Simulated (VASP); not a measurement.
# B2O3 (Cmc2_1) in VASP: Born charges and dielectric tensor with LDA

Aim: the Born charges and dielectric tensor of B2O3 with LDA.

Everything below comes from runs of VASP 6.6.1. Logs are shortened: lines on timing, memory, paths and dates and some standing lists are left out, and cuts for length are marked.

## (1) The structure

Symmetry: Cmc2_1, No. 36, orthorhombic system. Conventional cell: a = 7.817 Å, b = 4.618 Å, c = 4.133 Å, α = 90.00°, β = 90.00°, γ = 90.00°. B (site symmetry 1) is surrounded by 4 O at 1.38 to 1.51 Å. O (site symmetry m) has 2 B at 1.38 Å as nearest neighbours. O (site symmetry 1) is surrounded by 3 B at 1.50 to 1.51 Å.

The cell is a database's computed one.

## (2) Born charges and dielectric tensor, LDA

INCAR reads:

```
SYSTEM = B2O3
PREC = Accurate
ENCUT = 600
EDIFF = 1E-8
ISMEAR = 0
SIGMA = 0.02
LREAL = .False.
LASPH = .True.
NELM = 100
ALGO = Normal
ISIF = 2
LWAVE = .False.
LCHARG = .False.
LEPSILON = .True.
IBRION = 8
NSW = 1
```

KPOINTS reads:

```
regular mesh
0
Gamma
  6 6 6
  0 0 0
```

POSCAR reads:

```
B2O3
1.0
    3.9086529600     -2.3092248100      0.0000000000
    3.9086529600      2.3092248100      0.0000000000
    0.0000000000      0.0000000000      4.1334285000
B O
4 6
Direct
    0.0055599300      0.3244487300      0.5677945300
    0.9944400700      0.6755512700      0.0677945300
    0.3244487300      0.0055599300      0.0677945300
    0.6755512700      0.9944400700      0.5677945300
    0.7548810700      0.2451189300      0.5001856300
    0.2451189300      0.7548810700      0.0001856300
    0.9211221900      0.6605230200      0.4184136500
    0.0788778100      0.3394769800      0.9184136500
    0.6605230200      0.9211221900      0.9184136500
    0.3394769800      0.0788778100      0.4184136500
```

Potentials or basis: VASP PAW LDA potentials, release 64 (B, O).

Started as:

```console
cat potpaw_LDA.64/B/POTCAR potpaw_LDA.64/O/POTCAR > POTCAR
mpirun -np 1 vasp_std > vasp.out
```

OUTCAR:

```text
SYSTEM = B2O3
   PREC = Accurate
   ENCUT = 600
   EDIFF = 1E-8
   ISMEAR = 0
   LREAL = .False.
   LASPH = .True.
   NELM = 100
   ISIF = 2
   LEPSILON = .True.
   IBRION = 8
   NSW = 1

 ion  position               nearest neighbor table
   1  0.006  0.324  0.568-   5 1.38   8 1.50  10 1.51   7 1.51
   2  0.994  0.676  0.068-   6 1.38   7 1.50   9 1.51   8 1.51
   3  0.324  0.006  0.068-   6 1.38  10 1.50   8 1.51   9 1.51
   4  0.676  0.994  0.568-   5 1.38   9 1.50   7 1.51  10 1.51
   5  0.755  0.245  0.500-   1 1.38   4 1.38
   6  0.245  0.755  0.000-   2 1.38   3 1.38
   7  0.921  0.661  0.418-   2 1.50   4 1.51   1 1.51
   8  0.079  0.339  0.918-   1 1.50   3 1.51   2 1.51
   9  0.661  0.921  0.918-   4 1.50   2 1.51   3 1.51
  10  0.339  0.079  0.418-   3 1.50   1 1.51   4 1.51

  LATTYP: Found a base centered orthorhombic cell.
 ALAT       =     4.6184496200
 B/A-ratio  =     1.6926255699
 C/A-ratio  =     0.8949818316

  Lattice vectors:

 A1 = (  -3.9086529600,  -2.3092248100,   0.0000000000)
 A2 = (   3.9086529600,  -2.3092248100,   0.0000000000)
 A3 = (   0.0000000000,   0.0000000000,   4.1334285000)
[... 1178 lines left out ...]
  3X    -1.400622    0.823291   -0.714039    9.456322   -2.316030    0.407534  -37.154669   -3.108207   -3.875307    2.346889   -0.854213   -1.135105   -0.473975   -0.182596    0.550834   18.665073    5.044881    3.195567   -1.512175    0.746009    1.484082    2.822464    0.818008    0.130160    2.657564    0.135870   -1.060570    4.593129   -1.107014    1.016844
  3Y    -0.831687    1.432749   -2.583699    2.308354    6.348534    0.140284   -3.108030  -24.632496   -1.320113   -0.853400   -1.693649    2.427637    1.739478   -0.114811   -0.256474    4.147059    4.467600    1.228272   -0.768942   -1.267812    0.685067    0.410617    4.715881   -0.130000   -2.097477    4.929754   -0.615737   -0.945974    5.814250    0.424763
  3Z    -0.720914    2.585522    6.080430   -0.413267    0.141614   -3.057487   -3.869218   -1.318864  -28.085185    1.140115   -2.424734    5.427158   -0.468621   -0.267251   -1.052786    4.606011    0.966793    4.460061   -0.741402    0.016495    0.821696    0.525367   -1.312257    3.908019   -1.240725    1.223125    4.383020    1.182655    0.389556    7.115074
  4X     9.456322   -2.316030   -0.407534   -1.400622    0.823291    0.714039    2.346889   -0.854213    1.135105  -37.154669   -3.108207    3.875307   18.665073    5.044881   -3.195567   -0.473975   -0.182596   -0.550834    2.822464    0.818008   -0.130160   -1.512175    0.746009   -1.484082    4.593129   -1.107014   -1.016844    2.657564    0.135870    1.060570
  4Y     2.308354    6.348534   -0.140284   -0.831687    1.432749    2.583699   -0.853400   -1.693649   -2.427637   -3.108030  -24.632496    1.320113    4.147059    4.467600   -1.228272    1.739478   -0.114811    0.256474    0.410617    4.715881    0.130000   -0.768942   -1.267812   -0.685067   -0.945974    5.814250   -0.424763   -2.097477    4.929754    0.615737
  4Z     0.413267   -0.141614   -3.057487    0.720914   -2.585522    6.080430   -1.140115    2.424734    5.427158    3.869218    1.318864  -28.085185   -4.606011   -0.966793    4.460061    0.468621    0.267251   -1.052786   -0.525367    1.312257    3.908019    0.741402   -0.016495    0.821696   -1.182655   -0.389556    7.115074    1.240725   -1.223125    4.383020
  5X    18.669354   -4.146455    4.606471   -0.469835   -1.742907    0.467836   -0.469835    1.742907   -0.467836   18.669354    4.146455   -4.606471  -60.406866    0.000000    0.000000    0.559887    0.000000    0.000000    9.034564    5.768225   -1.092490    2.689407   -1.171171    3.249771    2.689407    1.171171   -3.249771    9.034564   -5.768225    1.092490
  5Y    -5.006731    4.450199   -0.988165    0.222519   -0.130227   -0.245924   -0.222519   -0.130227   -0.245924    5.006731    4.450199   -0.988165    0.000000  -13.143836    2.931317    0.000000    0.842454   -0.082519    4.546110    2.449880    0.157889   -0.445619   -0.619161   -0.348199    0.445619   -0.619161   -0.348199   -4.546110    2.449880    0.157889
  5Z     3.172450   -1.217639    4.415322   -0.575465   -0.245803   -1.010245    0.575465   -0.245803   -1.010245   -3.172450   -1.217639    4.415322    0.000000    2.911983  -11.024587    0.000000    0.065083    0.792239   -0.044133    0.647341   -0.906708    2.518445   -0.672431    2.617805   -2.518445   -0.672431    2.617805    0.044133    0.647341   -0.906708
  6X    -0.469835   -1.742907   -0.467836   18.669354   -4.146455   -4.606471   18.669354    4.146455    4.606471   -0.469835    1.742907    0.467836    0.559887    0.000000    0.000000  -60.406866    0.000000    0.000000    2.689407   -1.171171   -3.249771    9.034564    5.768225    1.092490    9.034564   -5.768225   -1.092490    2.689407    1.171171    3.249771
  6Y     0.222519   -0.130227    0.245924   -5.006731    4.450199    0.988165    5.006731    4.450199    0.988165   -0.222519   -0.130227    0.245924    0.000000    0.842454    0.082519    0.000000  -13.143836   -2.931317   -0.445619   -0.619161    0.348199    4.546110    2.449880   -0.157889   -4.546110    2.449880   -0.157889    0.445619   -0.619161    0.348199
  6Z     0.575465    0.245803   -1.010245   -3.172450    1.217639    4.415322    3.172450    1.217639    4.415322   -0.575465    0.245803   -1.010245    0.000000   -0.065083    0.792239    0.000000   -2.911983  -11.024587   -2.518445    0.672431    2.617805    0.044133   -0.647341   -0.906708   -0.044133   -0.647341   -0.906708    2.518445    0.672431    2.617805
  7X     2.651006    2.097322   -1.254745    4.585744    0.945816   -1.171207   -1.498750   -0.778799   -0.730908    2.833079    0.402130   -0.534262    9.032981    4.549935   -0.019655    2.689175   -0.443502   -2.543901  -20.127316   -8.171228    6.596964    0.181817    1.222722    0.457666   -0.540170    0.063713   -0.932682    0.192435    0.111892    0.132729
  7Y    -0.152117    4.938135   -1.213116    1.090291    5.824196    0.383246    0.758797   -1.265105    0.006943    0.831851    4.722570    1.320506    5.764417    2.435133    0.649775   -1.171118   -0.634761    0.674574   -8.171199  -29.196809   -2.733984    1.221163    1.042514    1.118785   -0.064576    1.663969   -0.842051   -0.107509   10.470158    0.635321
  7Z    -1.063792    0.641585    4.442614   -1.018279    0.448772    7.057735    1.475525    0.679295    0.753797   -0.138351    0.121882    3.976371   -1.090398    0.155689   -0.911813   -3.248748    0.345544    2.620872    6.588649   -2.735724  -31.930429   -0.466779   -1.119858    6.315984   -0.918411    0.836055    8.130400   -0.119416    0.626759   -0.455531
  8X     4.585744    0.945816    1.171207    2.651006    2.097322    1.254745    2.833079    0.402130    0.534262   -1.498750   -0.778799    0.730908    2.689175   -0.443502    2.543901    9.032981    4.549935    0.019655    0.181817    1.222722   -0.457666  -20.127316   -8.171228   -6.596964    0.192435    0.111892   -0.132729   -0.540170    0.063713    0.932682
  8Y     1.090291    5.824196   -0.383246   -0.152117    4.938135    1.213116    0.831851    4.722570   -1.320506    0.758797   -1.265105   -0.006943   -1.171118   -0.634761   -0.674574    5.764417    2.435133   -0.649775    1.221163    1.042514   -1.118785   -8.171199  -29.196809    2.733984   -0.107509   10.470158   -0.635321   -0.064576    1.663969    0.842051
  8Z     1.018279   -0.448772    7.057735    1.063792   -0.641585    4.442614    0.138351   -0.121882    3.976371   -1.475525   -0.679295    0.753797    3.248748   -0.345544    2.620872    1.090398   -0.155689   -0.911813    0.466779    1.119858    6.315984   -6.588649    2.735724  -31.930429    0.119416   -0.626759   -0.455531    0.918411   -0.836055    8.130400
  9X    -1.498750    0.778799   -0.730908    2.833079   -0.402130   -0.534262    2.651006   -2.097322   -1.254745    4.585744   -0.945816   -1.171207    2.689175    0.443502   -2.543901    9.032981   -4.549935   -0.019655   -0.540170   -0.063713   -0.932682    0.192435   -0.111892    0.132729  -20.127316    8.171228    6.596964    0.181817   -1.222722    0.457666
  9Y    -0.758797   -1.265105   -0.006943   -0.831851    4.722570   -1.320506    0.152117    4.938135    1.213116   -1.090291    5.824196   -0.383246    1.171118   -0.634761   -0.674574   -5.764417    2.435133   -0.649775    0.064576    1.663969    0.842051    0.107509   10.470158   -0.635321    8.171199  -29.196809    2.733984   -1.221163    1.042514   -1.118785
  9Z     1.475525   -0.679295    0.753797   -0.138351   -0.121882    3.976371   -1.063792   -0.641585    4.442614   -1.018279   -0.448772    7.057735   -3.248748   -0.345544    2.620872   -1.090398   -0.155689   -0.911813   -0.918411   -0.836055    8.130400   -0.119416   -0.626759   -0.455531    6.588649    2.735724  -31.930429   -0.466779    1.119858    6.315984
 10X     2.833079   -0.402130    0.534262   -1.498750    0.778799    0.730908    4.585744   -0.945816    1.171207    2.651006   -2.097322    1.254745    9.032981   -4.549935    0.019655    2.689175    0.443502    2.543901    0.192435   -0.111892   -0.132729   -0.540170   -0.063713    0.932682    0.181817   -1.222722   -0.457666  -20.127316    8.171228   -6.596964
 10Y    -0.831851    4.722570    1.320506   -0.758797   -1.265105    0.006943   -1.090291    5.824196    0.383246    0.152117    4.938135   -1.213116   -5.764417    2.435133    0.649775    1.171118   -0.634761    0.674574    0.107509   10.470158    0.635321    0.064576    1.663969   -0.842051   -1.221163    1.042514    1.118785    8.171199  -29.196809   -2.733984
 10Z     0.138351    0.121882    3.976371   -1.475525    0.679295    0.753797    1.018279    0.448772    7.057735    1.063792    0.641585    4.442614    1.090398    0.155689   -0.911813    3.248748    0.345544    2.620872    0.119416    0.626759   -0.455531    0.918411    0.836055    8.130400    0.466779   -1.119858    6.315984   -6.588649   -2.735724  -31.930429

 Eigenvectors and eigenvalues of the dynamical matrix
   1 f  =   37.234929 THz   233.953961 2PiTHz 1242.023553 cm-1   153.991225 meV
   2 f  =   37.226213 THz   233.899197 2PiTHz 1241.732816 cm-1   153.955178 meV
   3 f  =   35.256527 THz   221.523293 2PiTHz 1176.031158 cm-1   145.809215 meV
   4 f  =   33.015322 THz   207.441383 2PiTHz 1101.272586 cm-1   136.540337 meV
   5 f  =   31.154927 THz   195.752183 2PiTHz 1039.216519 cm-1   128.846369 meV
   6 f  =   29.400026 THz   184.725809 2PiTHz  980.679296 cm-1   121.588682 meV
[... 19 lines left out ...]
  26 f  =    8.889552 THz    55.854705 2PiTHz  296.523552 cm-1    36.764218 meV
  27 f  =    8.537121 THz    53.640312 2PiTHz  284.767699 cm-1    35.306679 meV
  28 f/i=    0.003845 THz     0.024157 2PiTHz    0.128247 cm-1     0.015901 meV
  29 f/i=    0.004420 THz     0.027771 2PiTHz    0.147433 cm-1     0.018279 meV
  30 f/i=    0.005882 THz     0.036956 2PiTHz    0.196195 cm-1     0.024325 meV

 MACROSCOPIC STATIC DIELECTRIC TENSOR IONIC CONTRIBUTION
 ------------------------------------------------------
           3.183413    -0.000000     0.000000
          -0.000000     3.231380    -0.000000
           0.000000    -0.000000     3.190978
 ------------------------------------------------------

 ELASTIC MODULI CONTR FROM IONIC RELAXATION (kBar)
 Direction    XX          YY          ZZ          XY          YZ          ZX
 --------------------------------------------------------------------------------
 XX       -3023.4561   -999.0056   -435.9329     -0.0000     -0.0000      0.0000
 YY        -999.0056  -1861.9646   -572.4459     -0.0000     -0.0000      0.0000
 ZZ        -435.9329   -572.4459   -991.3410      0.0000     -0.0000      0.0000
 XY           0.0000      0.0000     -0.0000   -602.8631      0.0000      0.0000
 YZ          -0.0000     -0.0000     -0.0000      0.0000   -160.9235     -0.0000
 ZX           0.0000      0.0000      0.0000      0.0000     -0.0000   -258.7325
 --------------------------------------------------------------------------------

 PIEZOELECTRIC TENSOR IONIC CONTR  for field in x, y, z        (C/m^2)
          XX          YY          ZZ          XY          YZ          ZX
  --------------------------------------------------------------------------------
  x     0.00000    -0.00000     0.00000     0.00000    -0.00000    -0.44970
  y    -0.00000     0.00000    -0.00000    -0.00000     0.19912     0.00000
  z    -0.17160     0.03684     0.02638    -0.00000    -0.00000    -0.00000
```

It took 75 min on 1 thread of Intel Xeon Platinum 8488C (Sapphire Rapids), shared host; peak memory 0.73 GiB.

Results:

* Band gap on the k mesh: 8.38 eV, indirect (least direct gap 8.68 eV)
* Electronic dielectric tensor (diagonal): 3.11, 2.96, 3.01
* Born charges (mean of the diagonal): B +2.58; O -1.72 e
* Highest phonon frequency at Γ, LO-TO splitting left out: 1242 cm⁻¹

Phonon frequencies in cm⁻¹ (negative: imaginary):
| q point | frequencies |
| --- | --- |
| (0.000, 0.000, 0.000) | 0 0 0 285 297 327 380 443 515 544 573 584 664 695 701 761 796 803 837 847 863 864 900 938 981 1039 1101 1176 1242 1242 |

Electronic dielectric tensor:
```
3.11 0.00 0.00
0.00 2.96 0.00
0.00 0.00 3.01
```

Born effective charge tensors (e):
atom 1, B
```
 2.88 -0.18  0.11
 0.14  2.39 -0.05
-0.05 -0.02  2.46
```
atom 2, B
```
 2.88 -0.18 -0.11
 0.14  2.39  0.05
 0.05  0.02  2.46
```
atom 3, B
```
 2.88  0.18  0.11
-0.14  2.39  0.05
-0.05  0.02  2.46
```
atom 4, B
```
 2.88  0.18 -0.11
-0.14  2.39 -0.05
 0.05 -0.02  2.46
```
atom 5, O
```
-2.96  0.00  0.00
 0.00 -1.11  0.04
 0.00  0.02 -1.09
```
atom 6, O
```
-2.96  0.00  0.00
 0.00 -1.11 -0.04
 0.00 -0.02 -1.09
```
atom 7, O
```
-1.40 -0.50  0.39
-0.51 -1.84 -0.10
 0.24 -0.16 -1.91
```
atom 8, O
```
-1.40 -0.50 -0.39
-0.51 -1.84  0.10
-0.24  0.16 -1.91
```
atom 9, O
```
-1.40  0.50  0.39
 0.51 -1.84  0.10
 0.24  0.16 -1.91
```
atom 10, O
```
-1.40  0.50 -0.39
 0.51 -1.84 -0.10
-0.24 -0.16 -1.91
```
